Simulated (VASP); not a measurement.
# CrB4 (Immm) in VASP: further runs, part 2 of 2

VASP 6.6.1. The steps go on from the part before.

### Step 5. Single point, PBEsol (6.62 Å³/atom)

This run uses another cell than the first one, of 6.62 Å³/atom.

Input file INCAR:

```
PREC = Accurate
ENCUT = 520
EDIFF = 1E-6
ISMEAR = 0
SIGMA = 0.1
LREAL = False
LASPH = True
NELM = 100
ALGO = Normal
ISIF = 2
LWAVE = False
LCHARG = False
GGA = PS
NBANDS = 20
```

Input file KPOINTS:

```
regular mesh
0
Gamma
  14 14 14
```

Input file POSCAR:

```
CrB4
1.0
   -1.3580419791      2.2806222998      2.6725405113
    1.3580419791     -2.2806222998      2.6725405113
    1.3580419791      2.2806222998     -2.6725405113
Cr B
1 4
Direct
    0.0000000000      0.0000000000      0.0000000000
    0.8511620410      0.6566242001      0.1945378409
    0.1488379590      0.3433757999      0.8054621591
    0.5379136407      0.3433757999      0.1945378409
    0.4620863593      0.6566242001      0.8054621591
```

Potentials or basis: VASP PAW PBE potentials, release 64 (Cr_pv, B).

On the command line:

```
> cat potpaw_PBE.64/Cr_pv/POTCAR potpaw_PBE.64/B/POTCAR > POTCAR
> mpirun -np 1 vasp_std > vasp.out
```

OUTCAR:

```text
PREC = Accurate
   ENCUT = 520
   EDIFF = 1E-6
   ISMEAR = 0
   LREAL = False
   LASPH = True
   NELM = 100
   ISIF = 2
   GGA = PS

 ion  position               nearest neighbor table
   1  0.000  0.000  0.000-   4 2.04   5 2.04   3 2.04   2 2.04   3 2.12   2 2.12   3 2.12   2 2.12
                             4 2.12   5 2.12   4 2.12   5 2.12
   2  0.851  0.657  0.195-   4 1.67   3 1.76   3 1.76   5 1.77   1 2.04   1 2.12   1 2.12
   3  0.149  0.343  0.805-   5 1.67   2 1.76   2 1.76   4 1.77   1 2.04   1 2.12   1 2.12
   4  0.538  0.343  0.195-   2 1.67   5 1.76   5 1.76   3 1.77   1 2.04   1 2.12   1 2.12
   5  0.462  0.657  0.805-   3 1.67   4 1.76   4 1.76   2 1.77   1 2.04   1 2.12   1 2.12

  LATTYP: Found a body centered orthorhombic cell.
 ALAT       =     2.7160839582
 B/A-ratio  =     1.6793459517
 C/A-ratio  =     1.9679365973

  Lattice vectors:

 A1 = (  -1.3580419791,   2.2806222998,   2.6725405113)
 A2 = (   1.3580419791,  -2.2806222998,   2.6725405113)
 A3 = (   1.3580419791,   2.2806222998,  -2.6725405113)

Analysis of symmetry for initial positions (statically):
=====================================================================
 Subroutine PRICEL returns:
 Original cell was already a primitive cell.

[... 179 lines left out ...]
 fundamental gap:      0.0396755075
 Fermi energy:         9.9402358413

 k-point     1 :       0.0000    0.0000    0.0000
  band No.  band energies     occupation
      1     -32.9959      2.00000
      2     -32.9879      2.00000
      3     -32.8794      2.00000
      4      -5.5745      2.00000
      5       1.2171      2.00000
      6       3.8029      2.00000
[... 541 lines left out ...]
     19      17.4247      0.00000
     20      17.7196      0.00000

 [... further k-points ...]

------------------------ aborting loop because EDIFF is reached ----------------------------------------

  FORCE on cell =-STRESS in cart. coord.  units (eV):
  Direction    XX          YY          ZZ          XY          YZ          ZX
  --------------------------------------------------------------------------------------
  -------------------------------------------------------------------------------------
  Total        6.6695614      6.6623698      6.7100984      0.0000000      0.0000000      0.0000000
  in kB      322.7431302    322.3951247    324.7047352      0.0000000      0.0000000      0.0000000
  external PRESSURE =     323.2809967 kB  Pullay stress =       0.0000000 kB

 VOLUME and BASIS-vectors are now :
 -----------------------------------------------------------------------------
  energy-cutoff  :      520.00
  volume of cell :       33.11
      direct lattice vectors                 reciprocal lattice vectors
    -1.358041979  2.280622300  2.672540511     0.000000000  0.219238407  0.187087903
     1.358041979 -2.280622300  2.672540511     0.368177131  0.000000000  0.187087903
     1.358041979  2.280622300 -2.672540511     0.368177131  0.219238407  0.000000000

 POSITION                                       TOTAL-FORCE (eV/Angst)
 -----------------------------------------------------------------------------------
      0.00000      0.00000      0.00000         0.000000      0.000000      0.000000
     -0.00000      0.88733      3.50971         0.000000     -0.001726     -0.002257
      1.35804      1.39329     -0.83717        -0.000000      0.001726      0.002257
      0.00000      0.88733      1.83537        -0.000000     -0.001726      0.002257
      1.35804      1.39329      0.83717         0.000000      0.001726     -0.002257
 -----------------------------------------------------------------------------------
    total drift:                                0.000000     -0.000000      0.000000

  FREE ENERGIE OF THE ION-ELECTRON SYSTEM (eV)
  ---------------------------------------------------
  free  energy   TOTEN  =       -39.8228533593 eV

  energy  without entropy=      -39.8213985433  energy(sigma->0) =      -39.82212595
```

Wall time 2.8 min (1 thread of AMD EPYC 9R45 (Zen 5), shared host); peak memory 0.33 GiB.

Results:

- Free energy: -39.8229 eV
- Pressure: 32.3 GPa
- Band gap on the k mesh: zero (bands 12 and 13 overlap by 0.49 eV)

Forces in eV/Å, atoms in the order of the input:
```
Cr   0.000  0.000  0.000
B    0.000 -0.002 -0.002
B    0.000  0.002  0.002
B    0.000 -0.002  0.002
B    0.000  0.002 -0.002
```

Caveat: the cell stands under pressure; the PAW data sets were made with another functional, which shifts forces and pressure a little; the run has no spin polarisation. Spin polarisation is off, so any magnetic state and its effect on volume and gap are missing.

### Step 6. The runs side by side

| task | cell | cutoff (eV) | gap on the mesh (eV) | pressure (GPa) |
| --- | --- | --- | --- | --- |
| relaxation of shape and atoms at fixed volume | relaxed from a = 3.799 Å, angles 137.4, 105.3, 90.1°, 5 atoms | 600 | none | 19.9 |
| relaxation of shape and atoms at fixed volume | relaxed from a = 3.835 Å, angles 137.2, 105.1, 90.3°, 5 atoms | 600 | none | 9.3 |
| single point | a = 3.729 Å, angles 137.9, 105.6, 89.4°, 5 atoms | 520 | none | 46.6 |
| single point | a = 3.767 Å, angles 137.7, 105.5, 89.6°, 5 atoms | 520 | none | 32.3 |

Alike in all rows: level PBEsol; potentials or basis VASP PAW PBE potentials, release 64 (Cr_pv, B); no spin polarisation; k mesh 14 × 14 × 14; smearing gaussian 0.1 eV.

Caveats: the PAW data sets were made with another functional, which shifts forces and pressure a little; the run has no spin polarisation; the cell stands under pressure (at least some runs).

Absolute energies hang on the potentials; compare differences alone.
